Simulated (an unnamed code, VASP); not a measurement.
# LiRh: VASP beside the unnamed code

Wanted: the spread between two codes on one cell, functional and k mesh.

Main program and level: unnamed code; plane waves, with VASP 6.6.1 beside it; electric field gradients at LDA and electric field gradients at r2SCAN.

**1. The structure**

The structure is hexagonal, space group P-6m2 (No. 187). Conventional cell: a = 2.652 Å, b = 2.652 Å, c = 4.327 Å, α = 90.00°, β = 90.00°, γ = 120.00°. Nearest to Rh lie 6 Li at 2.65 Å and 6 Rh at 2.65 Å. Nearest to Li lie 6 Rh at 2.65 Å and 6 Li at 2.65 Å. Farther neighbours are not listed.

**2. VASP: electric field gradients, LDA**

Field gradients test the density near the nuclei, where the PAW reconstruction matters most.

Lines of VASP's logs that name or quote its potential files are left out.

INCAR

```
SYSTEM = LiRh
PREC = Accurate
ENCUT = 700
EDIFF = 1E-07
NELM = 100
ISMEAR = -1
SIGMA = 0.05
LREAL = .FALSE.
ALGO = Normal
GGA = CA
NBANDS = 15
LORBIT = 11
LWAVE = .FALSE.
LCHARG = .FALSE.
KPAR = 2
LEFG = .TRUE.
ICORELEVEL = 1
LASPH = .TRUE.
```

POSCAR

```
LiRh
1.0
    2.6523004602      0.0000000000      0.0000000000
   -1.3261502301      2.2969595770      0.0000000000
    0.0000000000      0.0000000000      4.3266044100
Rh Li
1 1
Direct
    0.6666666667      0.3333333333      0.0000000000
    0.0000000000      0.0000000000      0.5000000000
```

KPOINTS

```
Automatic mesh
0
Gamma
12 12 6
0 0 0
```

Potentials, in the order of the species: Rh_pv and Li_sv (PBE family, release 64).

The run is started by

```
$ mpirun -np 2 vasp_std
```

Numbers of over 12 decimals in the logs are rounded to 6 here.

Output:

```text
[banner, memory and clock lines left out]
running    2 mpi-ranks, on    1 nodes
 distrk:  each k-point on    1 cores,    2 groups
 distr:  one band on    1 cores,    1 groups

 POSCAR found type information on POSCAR RhLi
 POSCAR found :  2 types and       2 ions
|                                                                             |
|               ----> ADVICE to this user running VASP <----                  |
|                                                                             |
|     You enforced a specific xc type in the INCAR file but a different       |
|     [... a line on the potential file left out ...]
|     I HOPE YOU KNOW WHAT YOU ARE DOING!                                     |
|                                                                             |

 LDA part: xc-table for (Slater(with rela. corr.)+CA(PZ))
 , standard interpolation
 POSCAR, INCAR and KPOINTS ok, starting setup
 FFT: planning ... GRIDC
 FFT: planning ... GRID_SOFT
 FFT: planning ... GRID
 WAVECAR not read
 entering main loop
       N       E                     dE             d eps       ncg     rms          rms(c)
DAV:   1     0.163773801497E+03    0.16377E+03   -0.12643E+04  2280   0.163E+03
DAV:   2    -0.672134155394E+01   -0.17050E+03   -0.16471E+03  2427   0.408E+02
DAV:   3    -0.119162366819E+02   -0.51949E+01   -0.50818E+01  4018   0.609E+01
DAV:   4    -0.120798203810E+02   -0.16358E+00   -0.16340E+00  2548   0.877E+00
DAV:   5    -0.120826948856E+02   -0.28745E-02   -0.28744E-02  3085   0.995E-01    0.988E+00
DAV:   6    -0.113122037573E+02    0.77049E+00   -0.47117E+00  2672   0.309E+01    0.275E+00
DAV:   7    -0.111258076454E+02    0.18640E+00   -0.52522E-01  2658   0.760E+00    0.126E+00
DAV:   8    -0.111063452246E+02    0.19462E-01   -0.22533E-02  3193   0.134E+00    0.329E-01
DAV:   9    -0.111056586661E+02    0.68656E-03   -0.34858E-03  2878   0.501E-01    0.988E-02
DAV:  10    -0.111056542875E+02    0.43786E-05   -0.15774E-04  3160   0.133E-01    0.153E-02
DAV:  11    -0.111056565640E+02   -0.22765E-05   -0.10634E-05  2891   0.301E-02    0.548E-03
DAV:  12    -0.111056563389E+02    0.22513E-06   -0.58549E-07  2882   0.694E-03    0.493E-04
DAV:  13    -0.111056563422E+02   -0.32987E-08   -0.26289E-08  2009   0.147E-03
ion   1
     0.0000000     0.0000000    -0.0000000    13.5875625    -0.0000000     0.0000000
     0.0000545     0.0000000    -0.0000000    13.5875624    -0.0000000     0.0000000
     0.0000750     0.0000000    -0.0000000    13.5875623    -0.0000000     0.0000000
     0.0001033     0.0000000    -0.0000000    13.5875621    -0.0000000     0.0000000
     0.0001422     0.0000000    -0.0000000    13.5875617    -0.0000000     0.0000000

     0.0000000     0.0000000    -0.0000000    11.8095836    -0.0000000     0.0000000
     0.0000545     0.0000000    -0.0000000    11.8296856    -0.0000000     0.0000000
     0.0000750     0.0000000    -0.0000000    11.8408284    -0.0000000     0.0000000
     0.0001033     0.0000000    -0.0000000    11.8588303    -0.0000000     0.0000000
     0.0001422     0.0000000    -0.0000000    11.8877957    -0.0000000     0.0000000

ion   2
     0.0000000    -0.0000000    -0.0000000     1.0449470     0.0000000     0.0000000
     0.0000222    -0.0000000    -0.0000000     1.0449470     0.0000000     0.0000000
     0.0000306    -0.0000000    -0.0000000     1.0449470     0.0000000     0.0000000
     0.0000422    -0.0000000    -0.0000000     1.0449469     0.0000000     0.0000000
     0.0000581    -0.0000000    -0.0000000     1.0449469     0.0000000     0.0000000

     0.0000000    -0.0000000    -0.0000000     1.1735346     0.0000000     0.0000000
     0.0000222    -0.0000000    -0.0000000     1.1735346     0.0000000     0.0000000
     0.0000306    -0.0000000    -0.0000000     1.1735345     0.0000000     0.0000000
     0.0000422    -0.0000000    -0.0000000     1.1735345     0.0000000     0.0000000
     0.0000581    -0.0000000    -0.0000000     1.1735345     0.0000000     0.0000000

   1 F= -.11105656E+02 E0= -.11101185E+02  d E =-.894349E-02
```

OUTCAR, selected parts (step 2):

```text
ion  position               nearest neighbor table
   1  0.667  0.333  0.000-   2 2.65   2 2.65   2 2.65   2 2.65   2 2.65   2 2.65
   2  0.000  0.000  0.500-   1 2.65   1 2.65   1 2.65   1 2.65   1 2.65   1 2.65

  LATTYP: Found a hexagonal cell.
 ALAT       =     2.6523004602
 C/A-ratio  =     1.6312648114

 Subroutine GETGRP returns: Found 12 space group operations
 (whereof 12 operations were pure point group operations)

The static configuration has the point symmetry D_3h.

 Found     76 irreducible k-points:

   k-points           NKPTS =     76   k-points in BZ     NKDIM =     76   number of bands    NBANDS=     15

   dimension x,y,z NGX =    24 NGY =   24 NGZ =   40
   dimension x,y,z NGXF=    48 NGYF=   48 NGZF=   80

   ENCUT  =  700.0 eV  51.45 Ry    7.17 a.u.   5.72  5.72  9.33*2*pi/ulx,y,z

   NELECT =      18.0000    total number of electrons

 k-points in reciprocal lattice and weights: Automatic mesh
   0.00000000  0.00000000  0.00000000       0.001
   0.08333333  0.00000000  0.00000000       0.007
   0.16666667  0.00000000  0.00000000       0.007
   0.25000000  0.00000000  0.00000000       0.007
   0.33333333  0.00000000  0.00000000       0.007
   0.41666667  0.00000000  0.00000000       0.007
   0.50000000  0.00000000  0.00000000       0.003
   0.08333333  0.08333333  0.00000000       0.007
   0.16666667  0.08333333  0.00000000       0.014
[...]
0.33333333  0.25000000  0.50000000       0.014
   0.33333333  0.33333333  0.50000000       0.002

 the core state eigenenergies are
   1-  1s -23024.1100  2s  -3329.2500  2p  -2982.3416  3s   -586.4087  3p   -472.4048
       3d   -290.2655  4s    -71.6553
   2-

 E-fermi :   6.4126

 k-point     1 :       0.0000    0.0000    0.0000
  band No.  band energies     occupation
    ...
      4     -37.7200      2.00000
      5       0.3772      2.00000
      6       2.7922      2.00000
      7       4.1941      2.00000
      8       4.1941      2.00000
      9       6.6515      0.01668
     10       6.6515      0.01668
     11       7.1174      0.00000
     12      14.0690      0.00000
     13      23.9173      0.00000
    ...

 k-point     2 :       0.0833    0.0000    0.0000
  band No.  band energies     occupation
    ...
      5       0.6305      2.00000
      6       2.8879      2.00000
      7       4.0525      2.00000
      8       4.3866      2.00000
      9       5.7236      2.00000
     10       6.6010      0.04513
     11       8.1596      0.00000
     12      14.0502      0.00000
     13      23.0365      0.00000
     14      23.5187      0.00000
    ...

 k-point     3 :       0.1667    0.0000    0.0000
  band No.  band energies     occupation
    ...
      6       3.1154      2.00000
      7       3.8284      2.00000
      8       4.7386      2.00000
      9       4.9386      2.00000
     10       6.4656      0.51470
     11       9.4955      0.00000
     12      13.9813      0.00000
     13      20.6596      0.00000
     14      22.1001      0.00000
     15      25.1665      0.00000

  Total       -1.3436378     -1.3436378     -0.6342193     -0.0000000     -0.0000000      0.0000000
  in kB      -81.6713107    -81.6713107    -38.5502148     -0.0000000     -0.0000000      0.0000000
  external PRESSURE =     -67.2976120 kB  Pullay stress =       0.0000000 kB

  energy-cutoff  :      700.00
  volume of cell :       26.36
      direct lattice vectors                 reciprocal lattice vectors
     2.652300460  0.000000000  0.000000000     0.377031190  0.217679059  0.000000000
    -1.326150230  2.296959577  0.000000000     0.000000000  0.435358119  0.000000000
     0.000000000  0.000000000  4.326604410     0.000000000  0.000000000  0.231128133

 POSITION                                       TOTAL-FORCE (eV/Angst)
 -----------------------------------------------------------------------------------
      1.32615      0.76565      0.00000         0.000000     -0.000000      0.000000
      0.00000      0.00000      2.16330        -0.000000      0.000000      0.000000
 -----------------------------------------------------------------------------------
    total drift:                               -0.000000      0.000000      0.000000

  FREE ENERGIE OF THE ION-ELECTRON SYSTEM (eV)
  ---------------------------------------------------
  free  energy   TOTEN  =       -11.1056563422 eV

  energy  without entropy=      -11.0967128492  energy(sigma->0) =      -11.10118460

 Electric field gradients after diagonalization (V/A^2)
 (convention: |V_zz| > |V_xx| > |V_yy|)
----------------------------------------------------------------------
 ion       V_xx      V_yy      V_zz     asymmetry (V_yy - V_xx)/ V_zz
----------------------------------------------------------------------
   1       6.422     6.421   -12.844       0.000
   2       0.943     0.940    -1.883       0.002
----------------------------------------------------------------------

 total charge
# of ion       s       p       d       tot
------------------------------------------
    1        0.431   6.216   7.154  13.801
    2        2.041   0.101   0.000   2.142
--------------------------------------------------
tot          2.472   6.317   7.154  15.943

[... 3 further parts left out ...]
```

The run ends at a pressure of -6.73 GPa.

**3. The unnamed code: electric field gradients, LDA**

The unnamed code runs on its default PAW (the set named soft_2) files.

The same cell, functional (in two slightly different forms), mesh and smearing now go to the unnamed code, which takes its cutoff from its data sets.

input.yaml

```yaml
crystal:
  lattice:
    - [2.6523004602, 0.0, 0.0]
    - [-1.3261502301, 2.296959577, 0.0]
    - [0.0, 0.0, 4.32660441]
  atoms:
    - { symbol: Rh, position: [0.6666666667, 0.3333333333, 0.0] }
    - { symbol: Li, position: [0.0, 0.0, 0.5] }
hamiltonian:
  xc: lda
  pseudopotentials: { kind: paw }
kpoints:
  mp_grid: { grid: [12, 12, 6] }
scf:
  occupations: { method: fermi_dirac, width: 0.05 }
  n_extra_bands: 4
output:
  forces: true
  stress: true
  eigenvalues: true
  efg: {}
```

The run is started by

```
$ dft run input.yaml --threads 2 --pin off --max-ram 4608MiB --backend cpu --events-out ev --progress --plain --runs-dir out
```

Output:

```text
scf.n_extra_bands = 4 over 10 filled bands (N_el = 20.0): the run solves 14 bands
Rh: output.efg is read without spin–orbit coupling, which moves field gradients at and beside such atoms by some per cent and up to a factor of two; PAW files take it under magnetization.noncollinear and magnetization.spin_orbit
Engine: dft, aarch64-unknown-linux-gnu
Pseudopotentials: kind: paw
Pseudopotential: Rh, paw, valence charge 17, recommended cutoff 420 eV (normal), Rh.paw
Pseudopotential: Li, paw, valence charge 3, recommended cutoff 420 eV (normal), Li.paw
Functional definition: SPW92
  exchange = slater_x
  correlation = pw_c
Crystal: 2 atoms, lattice volume = 26.359 Å³
Basis set: ecut = 420 eV, 537 PW (Γ)
Bands: 14, of which v1, the nominal top of the filled ones, is band 10 counted from 1 (9 counted from 0)
Symmetry: 12 space group operations
Space group: P-6m2 (ITA 187), of the structure as read, at distance tolerance 3.0e-5 Å
k-points: 76 of 864 (time reversal used)
Non-local potential: Rh, projectors of the file, l = 0: 3, l = 1: 2, l = 2: 2, l = 3: 1
Non-local potential: Li, projectors of the file, l = 0: 3, l = 1: 2, l = 2: 1
PAW form: soft (Blöchl's): semilocal exchange-correlation on the pseudo side does not see the compensation charge
PAW frozen core: Rh, regenerated for the run's functional, and the local potential with it (the file was generated under x = pbe(κ = 0.804, μ = 0.219515), c = pbe(β = 0.066725))
PAW one-centre angular grid: Rh, 590 points (default); XC on 64 Gauss nodes
PAW one-centre angular grid: Li, 110 points (default); XC on 64 Gauss nodes
Initial density: superposition of atomic densities (neutral atoms: chi_scale 0, normalization atom), corrected by the library's trained network
Initial wavefunctions: pseudopotential atomic-orbital guess
Functional: x = slater, c = lda
SCF iter   1: F=—  HF=-6480.627097 eV  |F-HF|=—  |Δ(HF+E_count)|=         —  Δρ=1.23e-2  dr2=1.11e-2  ethr=1.77e-3  ⟨swp⟩=5.4  Hψ=5247  notcnv=0
preconditioner: auto → none  [metal: Δε(μ)=0.131 eV  Ē_g=8.645 eV  σ=0.050 eV  W_gap=0.44  n_scr=2 (ndim 8)  ℏωp=22.9 eV  f_vac=0.000  D(μ)=1.01/eV (n_scr^D=2)  sad-step TF]
SCF iter   2: F=—  HF=-6480.622434 eV  |F-HF|=—  |Δ(HF+E_count)|=   4.66e-3  Δρ=6.63e-3  dr2=5.55e-3  ethr=5.57e-5  ⟨swp⟩=2.0  Hψ=2306  notcnv=0  defer=4
SCF iter   3: F=—  HF=-6480.620224 eV  |F-HF|=—  |Δ(HF+E_count)|=   2.21e-3  Δρ=6.48e-4  dr2=6.06e-5  ethr=2.77e-5  ⟨swp⟩=2.0  Hψ=1758  notcnv=0  defer=4
SCF iter   4: F=—  HF=-6480.620209 eV  |F-HF|=—  |Δ(HF+E_count)|=   1.48e-5  Δρ=1.84e-4  dr2=7.68e-6  ethr=3.03e-7  ⟨swp⟩=2.8  Hψ=1888  notcnv=0  defer=4
SCF iter   5: F=—  HF=-6480.620208 eV  |F-HF|=—  |Δ(HF+E_count)|=   1.24e-6  Δρ=4.33e-5  dr2=3.86e-7  ethr=3.84e-8  ⟨swp⟩=2.3  Hψ=1550  notcnv=0  defer=4
SCF iter   6: F=-6480.620208 eV  HF=-6480.620208 eV  |F-HF|=1.17e-9  |Δ(HF+E_count)|=   8.99e-8  Δρ=3.85e-6  dr2=1.51e-9  ethr=5.00e-10  ⟨swp⟩=5.1  Hψ=4502  notcnv=0
SCF 1 converged in 6 iterations: F = -6480.620208 eV  dr2 = 1.51e-9
  greatest PAW one-centre occupation: 1.000 electrons in one spin orbital (limit 2), on the Li atom at site 1 (counted from 0), in its partial waves of l = 0
SCF converged after 6 iterations
Free energy (F): -6480.620208 eV
Harris-Foulkes:  -6480.620208 eV  (|F-HF|=1.17e-9)
Internal energy: -6480.611351 eV  (E = F + TS)
E sigma→0 (E₀):  -6480.615779 eV
Entropy (-TS):   -0.008857 eV (-4.429 meV/atom)
Fermi energy:    12.170360 eV
--- Per-component energies (eV) ---
  E_band       = -299.351509
  E_kinetic    = 596.093894
  E_local      = -2558.076967  (includes V_loc(G=0)·N_el)
  E_nonlocal   = 328.949699
  E_hartree    = 955.986343
  E_xc         = -230.976048
  E_vxc        = -291.665403  (∫ρ·V_xc dr)
  E_paw        = -3483.042675  (= ΣΔE_a)
  E_vpaw       = -286.627529  (= ΣTr[D̂ρ^β])
  E_aug_tail   = 0.000819  (compensation charges beyond the density's cutoff)
  E_ewald      = -2090.168898
  E_core_change = 0.622482  (= ΣΔE_core)
  E_smearing   = -0.008857  (= −TS)
  E_closure    = 0.000000  (closes the sum)
  Σ components = -6480.620208   (vs F -6480.620208, Δ=0.00e0)
--- Forces (eV/Å), atoms counted from 1 ---
  atom   1  Rh     0.00000000     0.00000000     0.00000000
  atom   2  Li    -0.00000000    -0.00000000     0.00000000
  max |Σ_I F_I| component: 7.81e-18 eV/Å
--- Stress (GPa, compression-positive) ---
       -8.510360       0.000000       0.000000
        0.000000      -8.510360       0.000000
        0.000000       0.000000      -4.061882
  P = ⅓ Tr σ = -7.0275 GPa (-70.275 kbar)
--- PAW observables at the nuclei: V_zz in 10²¹ V/m², potentials from the cell's mean, atoms counted from 1 ---
  atom   1  Rh V_zz =    -5.628017   η = 0.0000   by run symmetry: allowed
            electrostatic potential = -7019.345996 V   contact ρ = none
  atom   2  Li V_zz =    -0.249997   η = 0.0000   by run symmetry: allowed
            electrostatic potential = -173.975461 V   contact ρ = none
--- Band table (eV; the first three rows and the last of 76) ---
  k-point 0: bands = [... 6 lower, 8.5525, 9.9662, 9.9662, 12.4083, 12.4083, 12.8757, 19.8073, 29.5029]
  k-point 1: bands = [... 6 lower, 8.6822, 9.9682, 9.9682, 12.2911, 12.3997, 12.3997, 20.6783, 29.3920]
  k-point 2: bands = [... 6 lower, 9.1113, 9.9723, 9.9723, 11.1192, 12.3827, 12.3827, 22.6585, 28.5188]
  k-point 75: bands = [... 6 lower, 9.5744, 9.7074, 9.7622, 11.5421, 15.7386, 18.1735, 19.5692, 20.7786]
```

It took 1.8 s on 2 threads of Arm Neoverse V2, shared host; peak memory 0.33 GiB; 3 s of CPU time.

Reading the cycles: dr2 is the Hartree energy of the density residual (eV), the measure of convergence; HF is the Harris–Foulkes estimate of the energy, which meets the free energy F at convergence.

The run ends at a pressure of -7.03 GPa.

**4. Side by side**

Known differences besides the PAW data sets themselves: the two LDA forms differ slightly; the unnamed code adds the response of the frozen cores to the gradients, VASP leaves it out; the data sets hold 20 valence electrons in the unnamed code (default PAW (the set named soft_2) files) and 18 in VASP; the cutoff is 420 eV in the unnamed code and 700 eV in VASP. Total energies have different zeros and are not compared.

Both answers:

```
         quantity  unnamed  VASP  difference
   pressure (GPa)   -7.03  -6.73       -0.30
Vzz at Rh1 (V/Å²)   -56.3  -12.8       -43.4
Vzz at Li2 (V/Å²)    -2.5   -1.9        -0.6
```

**5. What moves the difference**

The difference is large enough to ask for its cause, so further runs change the set-up of one program at a time, as the table lists.

```
                                                           run  difference in Vzz at Rh1 (V/Å²)
                                                      as above                              -43
cores kept as stored, as VASP does, whose cores stay as stored                              -25
                      unnamed's larger PAW set (cutoff 780 eV)                              -34
```

Wall times of the further runs, in the table's order: the unnamed code 1.5 s and the unnamed code 3.6 s, on 2 threads of Arm Neoverse V2, shared host.

(Continued in part 2 of 2.)

[Lines on the potential files, build, host, timing and source positions are cut from VASP's logs without a mark.]

[Logs are printed without paths, hosts, clocks, repeated set-up lines and the standing remarks that a program may print on its own settings, such as how far it seeks lower states.]

[Hosts, paths, dates, database ids (printed as entryN), source tags and the programs' standing remarks are cut or masked in the printed files.]
